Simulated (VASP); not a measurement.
# BiClO (P4/nmm) in VASP: single point with r2SCAN

Aim: the single point of BiClO with r2SCAN.

Program: VASP 6.6.1. These are calculated values, not measurements. Logs are shortened: lines on timing, memory, paths and dates and some standing lists are left out, and cuts for length are marked.

### Step 1. The crystal as given

It takes space group P4/nmm (No. 129, tetragonal). Conventional cell: a = 3.887 Å, b = 3.887 Å, c = 7.372 Å, α = 90.00°, β = 90.00°, γ = 90.00°. Bi (site symmetry 4mm) has 4 O at 2.31 Å as nearest neighbours. Around Cl (site symmetry 4mm) lie 4 Bi at 3.05 Å and 4 O at 3.24 Å. O (site symmetry -4m2) has 4 Bi at 2.31 Å as nearest neighbours.

### Step 2. Single point, r2SCAN

Contents of POSCAR:

```
BiClO
1.0
    3.8870892927      0.0000000000      0.0000000000
    0.0000000000      3.8870892927      0.0000000000
    0.0000000000      0.0000000000      7.3717824137
Bi Cl O
2 2 2
Direct
    0.5000000000      0.0000000000      0.3299307655
    0.0000000000      0.5000000000      0.6700692345
    0.0000000000      0.5000000000      0.1491271766
    0.5000000000      0.0000000000      0.8508728234
    0.0000000000      0.0000000000      0.5000000000
    0.5000000000      0.5000000000      0.5000000000
```

Contents of INCAR.step1:

```
  ALGO = Normal
  EDIFF = 1E-4
  ENCUT = 520
  GGA = PE
  ISMEAR = 0
  LASPH = True
  LCHARG = False
  LREAL = False
  LWAVE = True
  NBANDS = 37
  NELM = 100
  PREC = Accurate
  SIGMA = 0.01
```

Contents of INCAR.step2:

```
  ALGO = Normal
  EDIFF = 1E-7
  ENCUT = 520
  ISIF = 2
  ISMEAR = 0
  ISTART = 1
  LASPH = True
  LCHARG = False
  LMIXTAU = True
  LREAL = False
  LWAVE = False
  METAGGA = R2SCAN
  NBANDS = 37
  NELM = 100
  PREC = Accurate
  SIGMA = 0.01
```

Contents of KPOINTS:

```
k-points
0
Gamma
  6 6 4
```

Potentials or basis: VASP PAW PBE potentials, release 64 (Bi_d, Cl, O).

On the command line:

```console
$ cat potpaw_PBE.64/Bi_d/POTCAR potpaw_PBE.64/Cl/POTCAR potpaw_PBE.64/O/POTCAR > POTCAR
$ cp INCAR.step1 INCAR
$ mpirun -np 1 vasp_std > vasp.out
$ cp INCAR.step2 INCAR
$ mpirun -np 1 vasp_std > vasp.out
```

OUTCAR:

```text
EDIFF = 1E-7
   ENCUT = 520
   ISIF = 2
   ISMEAR = 0
   ISTART = 1
   LASPH = True
   LREAL = False
   METAGGA = R2SCAN
   NELM = 100
   PREC = Accurate

 ion  position               nearest neighbor table
   1  0.500  0.000  0.330-   5 2.31   6 2.31   6 2.31   5 2.31   3 3.05   3 3.05   3 3.05   3 3.05
                             2 3.72   2 3.72   2 3.72   2 3.72
   2  0.000  0.500  0.670-   5 2.31   6 2.31   5 2.31   6 2.31   4 3.05   4 3.05   4 3.05   4 3.05
                             1 3.72   1 3.72   1 3.72   1 3.72
   3  0.000  0.500  0.149-   1 3.05   1 3.05   1 3.05   1 3.05
   4  0.500  0.000  0.851-   2 3.05   2 3.05   2 3.05   2 3.05
   5  0.000  0.000  0.500-   1 2.31   2 2.31   2 2.31   1 2.31
   6  0.500  0.500  0.500-   1 2.31   2 2.31   1 2.31   2 2.31

  LATTYP: Found a simple tetragonal cell.
 ALAT       =     3.8870892927
 C/A-ratio  =     1.8964787939

  Lattice vectors:

 A1 = (   3.8870892927,   0.0000000000,   0.0000000000)
 A2 = (   0.0000000000,   3.8870892927,   0.0000000000)
 A3 = (   0.0000000000,   0.0000000000,   7.3717824137)

Analysis of symmetry for initial positions (statically):
=====================================================================
 Subroutine PRICEL returns:
 Original cell was already a primitive cell.

 Routine SETGRP: Setting up the symmetry group for a
 simple tetragonal supercell.

 Subroutine GETGRP returns: Found 16 space group operations
 (whereof  8 operations were pure point group operations)
 out of a pool of 16 trial point group operations.

The static configuration has the point symmetry D_2d.
 The point group associated with its full space group is D_4h.

Analysis of symmetry for dynamics (positions and initial velocities):
=====================================================================
 Subroutine PRICEL returns:
 Original cell was already a primitive cell.

 Routine SETGRP: Setting up the symmetry group for a
 simple tetragonal supercell.

 Subroutine GETGRP returns: Found 16 space group operations
 (whereof  8 operations were pure point group operations)
 out of a pool of 16 trial point group operations.

The dynamic configuration has the point symmetry D_2d.
 The point group associated with its full space group is D_4h.

 Subroutine INISYM returns: Found 16 space group operations
 (whereof  8 operations are pure point group operations),
 and found     1 'primitive' translations

----------------------------------------------------------------------------------------

                                     Primitive cell

  volume of cell :     111.3837

  direct lattice vectors                    reciprocal lattice vectors
     3.887089293  0.000000000  0.000000000     0.257261906  0.000000000  0.000000000
     0.000000000  3.887089293  0.000000000     0.000000000  0.257261906  0.000000000
     0.000000000  0.000000000  7.371782414     0.000000000  0.000000000  0.135652403

  length of vectors
     3.887089293  3.887089293  7.371782414     0.257261906  0.257261906  0.135652403

  position of ions in fractional coordinates (direct lattice)
     0.500000000  0.000000000  0.329930766
     0.000000000  0.500000000  0.670069234
     0.000000000  0.500000000  0.149127177
     0.500000000  0.000000000  0.850872823
     0.000000000  0.000000000  0.500000000
     0.500000000  0.500000000  0.500000000

  ion indices of the primitive-cell ions
   primitive index   ion index
                 1           1
                 2           2
                 3           3
                 4           4
                 5           5
                 6           6

----------------------------------------------------------------------------------------

 KPOINTS: k-points

Automatic generation of k-mesh.
 Grid dimensions read from file:
 generate k-points for:    6    6    4

 Generating k-lattice:

  Cartesian coordinates                     Fractional coordinates (reciprocal lattice)
     0.042876984  0.000000000  0.000000000     0.166666667  0.000000000  0.000000000
     0.000000000  0.042876984  0.000000000     0.000000000  0.166666667  0.000000000
     0.000000000  0.000000000  0.033913101     0.000000000  0.000000000  0.250000000

  Length of vectors
     0.042876984  0.042876984  0.033913101

  Shift w.r.t. Gamma in fractional coordinates (k-lattice)
     0.000000000  0.000000000  0.000000000

 Subroutine IBZKPT returns following result:
 ===========================================

 Found     30 irreducible k-points:

 Following reciprocal coordinates:
            Coordinates               Weight
  0.000000  0.000000  0.000000      1.000000
  0.166667  0.000000  0.000000      4.000000
  0.333333  0.000000  0.000000      4.000000
  0.500000  0.000000  0.000000      2.000000
  0.166667  0.166667  0.000000      4.000000
  0.333333  0.166667  0.000000      8.000000
[... 16 lines left out ...]
  0.333333  0.000000  0.500000      4.000000
  0.500000  0.000000  0.500000      2.000000
 [... further k-points ...]
   k-points           NKPTS =     30   k-points in BZ     NKDIM =     30   number of bands    NBANDS=     37
   number of dos      NEDOS =    301   number of ions     NIONS =      6
   total plane-waves  NPLWV =  50400
   dimension x,y,z NGX =    30 NGY =   30 NGZ =   56
   dimension x,y,z NGXF=    60 NGYF=   60 NGZF=  112
   ions per type =               2   2   2
   NGX,Y,Z   is equivalent  to a cutoff of  12.83, 12.83, 12.63 a.u.
   NGXF,Y,Z  is equivalent  to a cutoff of  25.66, 25.66, 25.26 a.u.
 SYSTEM =  unknown system
   PREC   = accura    normal or accurate (medium, high low for compatibility)
   ISTART =      1    job   : 0-new  1-cont  2-samecut
   ICHARG =      0    charge: 1-file 2-atom 10-const
   ISPIN  =      1    spin polarized calculation?
   LNONCOLLINEAR =      F non collinear calculations
   LSORBIT =      F    spin-orbit coupling
   LASPH  =      T    aspherical Exc in radial PAW
   ENCUT  =  520.0 eV  38.22 Ry    6.18 a.u.   7.23  7.23 13.71*2*pi/ulx,y,z
   NELM   =    100;   NELMIN=  2; NELMDL=  0     # of ELM steps
   EDIFF  = 0.1E-06   stopping-criterion for ELM
   LREAL  =      F    real-space projection
   EDIFFG = 0.1E-05   stopping-criterion for IOM
   NSW    =      0    number of steps for IOM
   IBRION =     -1    ionic relax: 0-MD 1-quasi-New 2-CG
   NFREE  =      0    steps in history (QN), initial steepest desc. (CG)
   ISIF   =      2    stress and relaxation
   ISYM   =      2    0-nonsym 1-usesym 2-fastsym
   POTIM  = 0.5000    time-step for ionic-motion
   TEBEG  =    0.0;   TEEND  =   0.0 temperature during run
   PSTRESS=    0.0 pullay stress
   NELECT =      56.0000    total number of electrons
   NUPDOWN=      -1.0000    fix difference up-down
   EMIN   =  10.00;   EMAX   =-10.00  energy-range for DOS
   EFERMI =   0.00;   METHOD = LEGACY
   ISMEAR =     0;   SIGMA  =   0.01  broadening in eV -4-tet -1-fermi 0-gaus
   EFERMI_NEDOS =   21; number of points for ismear=-14 and -15
   IALGO  =     38    algorithm
   IMIX   =      4    mixing-type and parameters
     AMIX     =   0.40;   BMIX     =  1.00
     AMIX_MAG =   1.60;   BMIX_MAG =  1.00
  volume/ion in A,a.u.               =      18.56       125.28
  Fermi-wavevector in a.u.,A,eV,Ry     =   1.301758  2.459966 23.056085  1.694574
  Thomas-Fermi vector in A             =   2.432871
   LORBIT       =      0    0 simple, 1 ext, 2 COOP (PROOUT), +10 PAW based schemes
   METAGGA = R2SCAN    functional components
   LHFCALC =     F    Hartree Fock is set to
   AEXX    =    0.0000 exact exchange contribution
   IVDW    =     0    specifies the selected vdW correction
   LEPSILON=     F    determine dielectric tensor
   LRPA    =     F    only Hartree local field effects (RPA)
 non-spin polarized calculation
 Gauss-broadening in eV      SIGMA  =   0.01
  energy-cutoff  :      520.00
  volume of cell :      111.38
 maximum number of plane-waves:      3024
 NGX is ok and might be reduce to    30
   NGX = 15   NGY = 15   NGZ = 27

 number of electron      55.9999989 magnetization

 Free energy of the ion-electron system (eV)
  ---------------------------------------------------
  ext. energy  EPLUGINS =         0.00000000
  ---------------------------------------------------
  free energy    TOTEN  =      -149.49094703 eV

  energy without entropy =     -149.49094703  energy(sigma->0) =     -149.49094703

 E-fermi :   4.5183     XC(G=0): -10.8902

 val. band max:        4.4277985783   @ k =   0.3333   0.0000   0.5000
 cond. band min:       7.4958423278   @ k =   0.0000   0.0000   0.5000
 fundamental gap:      3.0680437495
 Fermi energy:         4.5182864119

 k-point     1 :       0.0000    0.0000    0.0000
  band No.  band energies     occupation
      1     -18.1829      2.00000
      2     -17.9258      2.00000
      3     -17.9258      2.00000
      4     -17.9257      2.00000
      5     -17.9098      2.00000
      6     -17.8766      2.00000
[... 29 lines left out ...]
     36      14.3552      0.00000
     37      14.6049      0.00000

 k-point     2 :       0.1667    0.0000    0.0000
  band No.  band energies     occupation
      1     -18.1727      2.00000
      2     -17.9258      2.00000
      3     -17.9246      2.00000
      4     -17.9233      2.00000
      5     -17.8994      2.00000
      6     -17.8937      2.00000
[... 29 lines left out ...]
     36      14.6956      0.00000
     37      14.8806      0.00000

 k-point     3 :       0.3333    0.0000    0.0000
  band No.  band energies     occupation
      1     -18.1472      2.00000
      2     -18.0124      2.00000
      3     -17.9178      2.00000
      4     -17.9174      2.00000
      5     -17.9000      2.00000
      6     -17.8950      2.00000
[... 29 lines left out ...]
     36      14.8202      0.00000
     37      15.3241      0.00000

 k-point     4 :       0.5000    0.0000    0.0000
  band No.  band energies     occupation
      1     -18.0982      2.00000
      2     -18.0982      2.00000
      3     -17.9089      2.00000
      4     -17.9089      2.00000
      5     -17.9075      2.00000
      6     -17.9075      2.00000
[... 29 lines left out ...]
     36      14.8657      0.00000
     37      15.1012      0.00000
[... 683 lines left out ...]
      1     -18.1727      2.00000
      2     -17.9258      2.00000
      3     -17.9247      2.00000
      4     -17.9231      2.00000
      5     -17.8987      2.00000
      6     -17.8938      2.00000
[... 29 lines left out ...]
     36      14.7742      0.00000
     37      16.2852      0.00000

 k-point    23 :       0.3333    0.0000    0.5000
  band No.  band energies     occupation
      1     -18.1472      2.00000
      2     -18.0124      2.00000
      3     -17.9184      2.00000
      4     -17.9173      2.00000
      5     -17.9005      2.00000
      6     -17.8952      2.00000
[... 29 lines left out ...]
     36      15.9174      0.00000
     37      16.0278      0.00000

 k-point    24 :       0.5000    0.0000    0.5000
  band No.  band energies     occupation
      1     -18.0983      2.00000
      2     -18.0983      2.00000
      3     -17.9090      2.00000
      4     -17.9090      2.00000
      5     -17.9081      2.00000
      6     -17.9081      2.00000
[... 29 lines left out ...]
     36      15.4176      0.00000
     37      16.2504      0.00000

 [... further k-points ...]
[... 5 lines left out ...]
  --------------------------------------------------------------------------------------
  -------------------------------------------------------------------------------------
  Total        1.1034082      1.1034082      1.1021306      0.0000000     -0.0000000      0.0000000
  in kB       15.8717658     15.8717658     15.8533890      0.0000000     -0.0000000      0.0000000
  external PRESSURE =      15.8656402 kB  Pullay stress =       0.0000000 kB

 VOLUME and BASIS-vectors are now :
 -----------------------------------------------------------------------------
  energy-cutoff  :      520.00
  volume of cell :      111.38
      direct lattice vectors                 reciprocal lattice vectors
     3.887089293  0.000000000  0.000000000     0.257261906  0.000000000  0.000000000
     0.000000000  3.887089293  0.000000000     0.000000000  0.257261906  0.000000000
     0.000000000  0.000000000  7.371782414     0.000000000  0.000000000  0.135652403

 POSITION                                       TOTAL-FORCE (eV/Angst)
 -----------------------------------------------------------------------------------
      1.94354      0.00000      2.43218         0.000000     -0.000000     -0.107186
      0.00000      1.94354      4.93960         0.000000     -0.000000      0.107186
      0.00000      1.94354      1.09933         0.000000     -0.000000     -0.004488
      1.94354      0.00000      6.27245         0.000000     -0.000000      0.004488
      0.00000      0.00000      3.68589         0.000000     -0.000000      0.000000
      1.94354      1.94354      3.68589        -0.000000      0.000000      0.000000
 -----------------------------------------------------------------------------------
    total drift:                                0.000000      0.000000      0.000000

  FREE ENERGIE OF THE ION-ELECTRON SYSTEM (eV)
  ---------------------------------------------------
  free  energy   TOTEN  =      -149.4909470288 eV

  energy  without entropy=     -149.4909470288  energy(sigma->0) =     -149.49094703
```

It took 4.6 min on 1 thread of Intel Xeon Platinum 8488C (Sapphire Rapids), shared host; peak memory 0.29 GiB.

Results:

* Free energy: -149.4909 eV
* Pressure: 1.6 GPa
* Largest force: 0.107 eV/Å
* Band gap on the k mesh: 3.07 eV, indirect (least direct gap 3.44 eV)

Forces on the atoms (eV/Å):
```
Bi   0.000  0.000 -0.107
Bi   0.000  0.000  0.107
Cl   0.000  0.000 -0.004
Cl   0.000  0.000  0.004
O    0.000  0.000  0.000
O    0.000  0.000  0.000
```

Levels at points of the mesh, in eV from the valence-band top:
```
           k point  band 25  band 26  band 27  band 28  band 29  band 30  band 31  band 32
(0.00, 0.00, 0.00)    -1.12    -1.12    -0.94    -0.73     3.58     4.24     5.91     5.91
(0.50, 0.00, 0.00)    -0.95    -0.95    -0.04    -0.04     5.17     5.17     5.79     5.79
(0.50, 0.50, 0.00)    -0.75    -0.75    -0.71    -0.71     4.66     4.66     6.44     6.44
(0.00, 0.00, 0.50)    -0.85    -0.85    -0.40    -0.37     3.07     3.52     5.93     5.93
(0.50, 0.00, 0.50)    -0.75    -0.75    -0.04    -0.04     4.98     4.98     5.87     5.87
(0.50, 0.50, 0.50)    -1.43    -1.43    -0.71    -0.71     5.04     5.04     6.64     6.64
```

Caveat: the PAW data sets were made with another functional, which shifts forces and pressure a little; spin-orbit coupling is left out, which as a rule narrows the gap of such compounds by several tenths of an eV. A k mesh can miss the band edges.
